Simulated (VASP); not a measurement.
## Tm: magnetic orders

Wanted: the lowest of several collinear orders of Tm. The start is a cell from a database of measured crystal structures.

Main program and level: VASP 6.6.1; PBE, spin-polarised, from parallel moments; plane waves and PAW (Tm), in the first sound run; inputs show where later runs differ.

### 1. The structure

Symmetry: P6_3/mmc, No. 194, hexagonal system. Conventional cell: a = 3.538 Å, b = 3.538 Å, c = 5.555 Å, α = 90.00°, β = 90.00°, γ = 120.00°. Nearest to Tm lie 12 Tm at 3.45 to 3.54 Å.

Coordinates:

```xyz
4
Lattice="3.5375 0.0000 0.0000 -1.7688 3.0636 0.0000 0.0000 0.0000 11.1092" Properties=species:S:1:pos:R:3 pbc="T T T"
Tm    1.7688    1.0212    4.1659
Tm    1.7688    1.0212    9.7205
Tm    0.0000    2.0424    1.3886
Tm    0.0000    2.0424    6.9432
```

### 2. Magnetic order, start order fm, signs ++++

Each run starts from other signs of the moments at the same geometry and cutoff; gentle mixing helps it keep them. Any wave vector in a name is a fraction of the reciprocal vectors of the first cell as typed.

Contents of INCAR:

```
SYSTEM = Tm
PREC = Accurate
ENCUT = 420
EDIFF = 1E-06
NELM = 150
ISMEAR = 0
SIGMA = 0.05
LREAL = .FALSE.
ALGO = Normal
GGA = PE
NBANDS = 59
ISPIN = 2
MAGMOM = 2 2 2 2
LMAXMIX = 6
AMIX = 0.2
BMIX = 1E-04
AMIX_MAG = 0.8
BMIX_MAG = 1E-04
LORBIT = 11
LWAVE = .FALSE.
LCHARG = .TRUE.
KPAR = 2
```

Contents of POSCAR:

```
Tm
1.0
    3.5375000000      0.0000000000      0.0000000000
   -1.7687500000      3.0635648659      0.0000000000
    0.0000000000      0.0000000000     11.1092000000
Tm
4
Direct
    0.6666666667      0.3333333333      0.3750000000
    0.6666666667      0.3333333333      0.8750000000
    0.3333333333      0.6666666667      0.1250000000
    0.3333333333      0.6666666667      0.6250000000
```

Contents of KPOINTS:

```
Automatic mesh
0
Gamma
6 6 2
0 0 0
```

Potentials, in the order of the species: Tm (PBE family, release 64).

Started as:

```
mpirun -np 2 vasp_std
```

What it wrote:

```text
[banner, memory and clock lines left out]
running    2 mpi-ranks, on    1 nodes
 distrk:  each k-point on    1 cores,    2 groups
 distr:  one band on    1 cores,    1 groups

 POSCAR found type information on POSCAR Tm
 POSCAR found :  1 types and       4 ions
 LDA part: xc-table for (Slater+PW92), standard interpolation
 POSCAR, INCAR and KPOINTS ok, starting setup
 FFT: planning ... GRIDC
 FFT: planning ... GRID_SOFT
 FFT: planning ... GRID
 WAVECAR not read
 entering main loop
       N       E                     dE             d eps       ncg     rms          rms(c)
DAV:   1     0.104766514184E+04    0.10477E+04   -0.20098E+04  4715   0.771E+03
DAV:   2     0.299133767985E+03   -0.74853E+03   -0.67507E+03  5120   0.139E+03
DAV:   3     0.491000730363E+02   -0.25003E+03   -0.24158E+03  4001   0.334E+02
DAV:   4    -0.608001257962E+00   -0.49708E+02   -0.47817E+02  5576   0.148E+02
DAV:   5    -0.116612845682E+02   -0.11053E+02   -0.10837E+02  6413   0.752E+01    0.161E+02
DAV:   6    -0.146466138726E+02   -0.29853E+01   -0.27359E+01  6568   0.448E+01    0.345E+01
DAV:   7    -0.153708404835E+02   -0.72423E+00   -0.65732E+00  6549   0.229E+01    0.407E+01
DAV:   8    -0.159494236283E+02   -0.57858E+00   -0.16016E+00  5416   0.266E+01    0.291E+01
DAV:   9    -0.189474520412E+02   -0.29980E+01   -0.14656E+01  4004   0.615E+01    0.639E+01
DAV:  10    -0.178835762582E+02    0.10639E+01   -0.72591E-01  6136   0.144E+01    0.498E+01
DAV:  11    -0.163188236970E+02    0.15648E+01   -0.42338E-01  4488   0.199E+01    0.348E+01
DAV:  12    -0.155557844665E+02    0.76304E+00   -0.68334E-01  5190   0.226E+01    0.177E+01
DAV:  13    -0.154541130413E+02    0.10167E+00   -0.36154E-01  6008   0.109E+01    0.124E+01
DAV:  14    -0.154061322506E+02    0.47981E-01   -0.90332E-02  6159   0.971E+00    0.927E+00
DAV:  15    -0.154393527537E+02   -0.33221E-01   -0.99120E-02  6312   0.494E+00    0.743E+00
DAV:  16    -0.154562576274E+02   -0.16905E-01   -0.28110E-02  6194   0.649E+00    0.694E+00
DAV:  17    -0.154747329418E+02   -0.18475E-01   -0.19231E-02  6504   0.180E+00    0.621E+00
DAV:  18    -0.154845338151E+02   -0.98009E-02   -0.65938E-03  6421   0.171E+00    0.612E+00
DAV:  19    -0.154855359691E+02   -0.10022E-02   -0.34051E-03  6445   0.883E-01    0.607E+00
DAV:  20    -0.154843926561E+02    0.11433E-02   -0.12358E-03  6421   0.540E-01    0.602E+00
DAV:  21    -0.154813630482E+02    0.30296E-02   -0.18003E-03  5844   0.151E+00    0.573E+00
DAV:  22    -0.154829606124E+02   -0.15976E-02   -0.98668E-03  5658   0.423E+00    0.439E+00
DAV:  23    -0.154851317999E+02   -0.21712E-02   -0.28970E-03  5995   0.292E+00    0.362E+00
DAV:  24    -0.154864103774E+02   -0.12786E-02   -0.11860E-03  6082   0.211E+00    0.337E+00
DAV:  25    -0.154870204865E+02   -0.61011E-03   -0.66698E-04  5984   0.281E-01    0.316E+00
DAV:  26    -0.154886458522E+02   -0.16254E-02   -0.64429E-04  5753   0.122E+00    0.257E+00
DAV:  27    -0.154899243394E+02   -0.12785E-02   -0.11895E-03  5868   0.869E-01    0.186E+00
DAV:  28    -0.154910794609E+02   -0.11551E-02   -0.11819E-03  5995   0.894E-01    0.116E+00
DAV:  29    -0.154916083087E+02   -0.52885E-03   -0.74555E-04  6067   0.910E-01    0.668E-01
DAV:  30    -0.154917290660E+02   -0.12076E-03   -0.48824E-04  6394   0.300E-01    0.547E-01
DAV:  31    -0.154917539111E+02   -0.24845E-04   -0.14928E-04  6354   0.101E-01    0.527E-01
DAV:  32    -0.154917622518E+02   -0.83407E-05   -0.26747E-05  4967   0.346E-02    0.518E-01
DAV:  33    -0.154917569182E+02    0.53336E-05   -0.85096E-07  2213   0.856E-02    0.523E-01
DAV:  34    -0.154917583079E+02   -0.13897E-05   -0.74294E-07  2126   0.264E-02    0.517E-01
DAV:  35    -0.154919125286E+02   -0.15422E-03   -0.15760E-04  5574   0.305E-01    0.339E-01
DAV:  36    -0.154919554840E+02   -0.42955E-04   -0.63871E-05  5226   0.821E-02    0.232E-01
DAV:  37    -0.154919765518E+02   -0.21068E-04   -0.41756E-05  4328   0.111E-01    0.876E-02
DAV:  38    -0.154919783642E+02   -0.18124E-05   -0.27509E-05  5101   0.694E-02    0.643E-02
DAV:  39    -0.154919793796E+02   -0.10155E-05   -0.87942E-06  3775   0.372E-02    0.540E-02
DAV:  40    -0.154919792314E+02    0.14823E-06   -0.63602E-07  2116   0.265E-02
   1 F= -.15491979E+02 E0= -.15449566E+02  d E =-.848255E-01  mag=     4.3359
```

Run time: 5.3 min. Hardware: 2 MPI ranks of AMD EPYC 7R43, shared host; peak memory 0.59 GiB.

The logs omit lines about the potential files and the build; timing stands in the text.

From OUTCAR (step 2):

```text
ion  position               nearest neighbor table
   1  0.667  0.333  0.375-   3 3.45   4 3.45   3 3.45   4 3.45   3 3.45   4 3.45
   2  0.667  0.333  0.875-   3 3.45   4 3.45   3 3.45   4 3.45   3 3.45   4 3.45
   3  0.333  0.667  0.125-   1 3.45   2 3.45   1 3.45   2 3.45   1 3.45   2 3.45
   4  0.333  0.667  0.625-   1 3.45   2 3.45   1 3.45   2 3.45   1 3.45   2 3.45

  LATTYP: Found a hexagonal cell.
 ALAT       =     3.5375000000
 C/A-ratio  =     3.1404098940

 Subroutine GETGRP returns: Found 24 space group operations
 (whereof 12 operations were pure point group operations)

The static configuration has the point symmetry D_3d.
 The point group associated with its full space group is D_6h.

 Found     14 irreducible k-points:

   k-points           NKPTS =     14   k-points in BZ     NKDIM =     14   number of bands    NBANDS=     59

   dimension x,y,z NGX =    24 NGY =   24 NGZ =   80
   dimension x,y,z NGXF=    48 NGYF=   48 NGZF=  160

   ENCUT  =  420.0 eV  30.87 Ry    5.56 a.u.   5.91  5.91 18.56*2*pi/ulx,y,z

   NELECT =      92.0000    total number of electrons

 k-points in reciprocal lattice and weights: Automatic mesh
   0.00000000  0.00000000  0.00000000       0.014
   0.16666667 -0.00000000  0.00000000       0.083
   0.33333333  0.00000000  0.00000000       0.083
   0.50000000  0.00000000  0.00000000       0.042
   0.16666667  0.16666667  0.00000000       0.083
   0.33333333  0.16666667  0.00000000       0.167
   0.33333333  0.33333333  0.00000000       0.028
   0.00000000  0.00000000  0.50000000       0.014
   0.16666667 -0.00000000  0.50000000       0.083
[...]
0.33333333  0.16666667  0.50000000       0.167
   0.33333333  0.33333333  0.50000000       0.028

 average (electrostatic) potential at core
       1 -35.8711       2 -35.8711       3 -35.8711       4 -35.8711

 E-fermi :   2.2133

 spin component 1
 k-point     1 :       0.0000    0.0000    0.0000
  band No.  band energies     occupation
    ...
     44       1.3128      1.00000
     45       1.3256      1.00000
     46       1.3288      1.00000
     47       1.3288      1.00000
     48       1.3322      1.00000
     49       3.6381      0.00000
     50       4.1119      0.00000
     51       4.1119      0.00000
     52       5.0091      0.00000
     53       5.0091      0.00000
    ...

 k-point     2 :       0.1667   -0.0000    0.0000
  band No.  band energies     occupation
    ...
     44       1.2955      1.00000
     45       1.2983      1.00000
     46       1.2983      1.00000
     47       1.3319      1.00000
     48       1.3747      1.00000
     49       3.1577      0.00000
     50       3.7287      0.00000
     51       3.7287      0.00000
     52       3.9883      0.00000
     53       4.6633      0.00000
    ...

 k-point     3 :       0.3333    0.0000    0.0000
  band No.  band energies     occupation
    ...
     44       1.2530      1.00000
     45       1.2789      1.00000
     46       1.2789      1.00000
     47       1.3397      1.00000
     48       1.9628      1.00000
     49       2.3288      0.00054
     50       3.0159      0.00000
     51       3.1593      0.00000
     52       3.1593      0.00000
     53       4.3036      0.00000
    ...

 k-point     4 :       0.5000    0.0000    0.0000
  band No.  band energies     occupation
    ...
     45       1.2684      1.00000
     46       1.2702      1.00000
     47       1.3431      1.00000
     48       1.4950      1.00000
     49       1.9635      1.00000
     50       2.6520      0.00000
     51       3.0347      0.00000
     52       3.0347      0.00000
     53       4.3297      0.00000
     54       4.3297      0.00000
    ...

 k-point     5 :       0.1667    0.1667    0.0000
  band No.  band energies     occupation
    ...
     44       1.2886      1.00000
     45       1.2886      1.00000
     46       1.2915      1.00000
     47       1.3154      1.00000
     48       2.1541      0.95293
     49       2.5793      0.00000
     50       3.0462      0.00000
     51       3.3065      0.00000
     52       3.3065      0.00000
     53       4.2283      0.00000
    ...

 k-point     6 :       0.3333    0.1667    0.0000
  band No.  band energies     occupation
    ...
     45       1.3165      1.00000
     46       1.3637      1.00000
     47       1.3637      1.00000
     48       2.0767      0.99994
     49       2.1266      0.99294
     50       2.5961      0.00000
     51       3.1353      0.00000
     52       3.1353      0.00000
     53       3.7623      0.00000
     54       3.7623      0.00000
    ...

  Total        1.0981375      1.0981375      2.6755249      0.0000000     -0.0000000      0.0000000
  in kB       14.6137270     14.6137270     35.6051866      0.0000000     -0.0000000      0.0000000
  external PRESSURE =      21.6108802 kB  Pullay stress =       0.0000000 kB

  energy-cutoff  :      420.00
  volume of cell :      120.39
      direct lattice vectors                 reciprocal lattice vectors
     3.537500000  0.000000000  0.000000000     0.282685512  0.163208557  0.000000000
    -1.768750000  3.063564866  0.000000000     0.000000000  0.326417113  0.000000000
     0.000000000  0.000000000 11.109200000     0.000000000  0.000000000  0.090015483

 POSITION                                       TOTAL-FORCE (eV/Angst)
 -----------------------------------------------------------------------------------
      1.76875      1.02119      4.16595         0.000000     -0.000000      0.000000
      1.76875      1.02119      9.72055         0.000000     -0.000000      0.000000
     -0.00000      2.04238      1.38865        -0.000000      0.000000     -0.000000
     -0.00000      2.04238      6.94325        -0.000000      0.000000     -0.000000
 -----------------------------------------------------------------------------------
    total drift:                                0.000000     -0.000000      0.000000

  FREE ENERGIE OF THE ION-ELECTRON SYSTEM (eV)
  ---------------------------------------------------
  free  energy   TOTEN  =       -15.4919792314 eV

  energy  without entropy=      -15.4071537545  energy(sigma->0) =      -15.44956649

 total charge
# of ion       s       p       d       f       tot
--------------------------------------------------
    1        2.220   5.942   0.412  12.512  21.086
    2        2.220   5.942   0.412  12.512  21.086
    3        2.220   5.942   0.412  12.512  21.086
    4        2.220   5.942   0.412  12.512  21.086
--------------------------------------------------
tot          8.879  23.767   1.647  50.050  84.343

 magnetization (x)
# of ion       s       p       d       f       tot
--------------------------------------------------
    1        0.003  -0.034  -0.044   1.262   1.187
    2        0.003  -0.034  -0.044   1.262   1.187
    3        0.003  -0.034  -0.044   1.262   1.187
    4        0.003  -0.034  -0.044   1.262   1.187
--------------------------------------------------
tot          0.012  -0.137  -0.177   5.049   4.747

[... 6 further parts left out ...]
```

The magnetic state follows from one typed start and may not be the lowest. The k-mesh is coarse for a metal. LASPH is off, so gradient terms of the non-spherical density inside the spheres are left out; for open d or f shells this can shift gaps and moments.

Numbers from this step:

```
electronic cycles                                 : 40
electrons                                         : 92
free energy (TOTEN)                               : -15.49 eV
energy at zero smearing                           : -15.45 eV
Fermi energy                                      : 2.213 eV
moment of the cell, from the last line of the log : 4.336 μB
metallic                                          : yes
```

Spin moment in the PAW sphere by atom:

| atom | spin moment in the PAW sphere (μB) |
| --- | --- |
| Tm1 | 1.19 |
| Tm2 | 1.19 |
| Tm3 | 1.19 |
| Tm4 | 1.19 |

Spin density in the ac plane at fractional y = 0.333, with atoms of Tm within 0.2 Å of it.

Ten even steps from '_' (0.0 e/Å³) to '@' (1.8 e/Å³), each cell a mean:
```
____________________________
________________::--::..____
______________--##@@%%==..__
______________::++##**--____
__________________....______
____________________________
____________________________
____________________________
____________________________
____________________________
____________________________
____________________________
____________________________
________________::--::..____
______________--##@@%%==..__
______________::++##**--____
__________________....______
____________________________
____________________________
____________________________
____________________________
____________________________
____________________________
____________________________
```
Columns run along a (3.5 Å), rows up along c (11.1 Å). Atoms in or near the plane, at fractional coordinates: Tm at (0.67, 0.37), Tm at (0.67, 0.87).

Valence density in the ac plane at fractional y = 0.333, with atoms of Tm within 0.2 Å of it. It is the smooth field of the valence electrons, not physical close to the nuclei.

Ten steps, logarithmic in the rise over the least value, from '0' (0 e/Å³) to '9' (20 e/Å³), each cell a mean:
```
00000001232210
00000135777642
10000258999863
00000147899863
00000013565421
00000000111000
00000000000000
01110000000000
12221000000000
11211000000000
00000000000000
00000000000000
00000001232210
00000135777642
10000258999863
00000147899863
00000013565421
00000000111000
00000000000000
01110000000000
12221000000000
11211000000000
00000000000000
00000000000000
```
Columns run along a (3.5 Å), rows up along c (11.1 Å). Atoms in or near the plane, at fractional coordinates: Tm at (0.67, 0.37), Tm at (0.67, 0.87).

The largest moment at the end is 1.19 μB, and the moments of the cell sum to 4.34 μB.

[end of part 1 of 3]

[Lines on the potential files, build, host, timing and source positions are cut from VASP's logs without a mark.]

[Logs are printed without paths, hosts, clocks, repeated set-up lines and the standing remarks that a program may print on its own settings, such as how far it seeks lower states.]

[Hosts, paths, dates, database ids (printed as entryN), source tags and the programs' standing remarks are cut or masked in the printed files.]

[Runs that stopped without an error message from VASP are left out.]

[In band tables of VASP the shares of atoms and orbitals are scaled to a sum of 1 inside the atoms' spheres.]
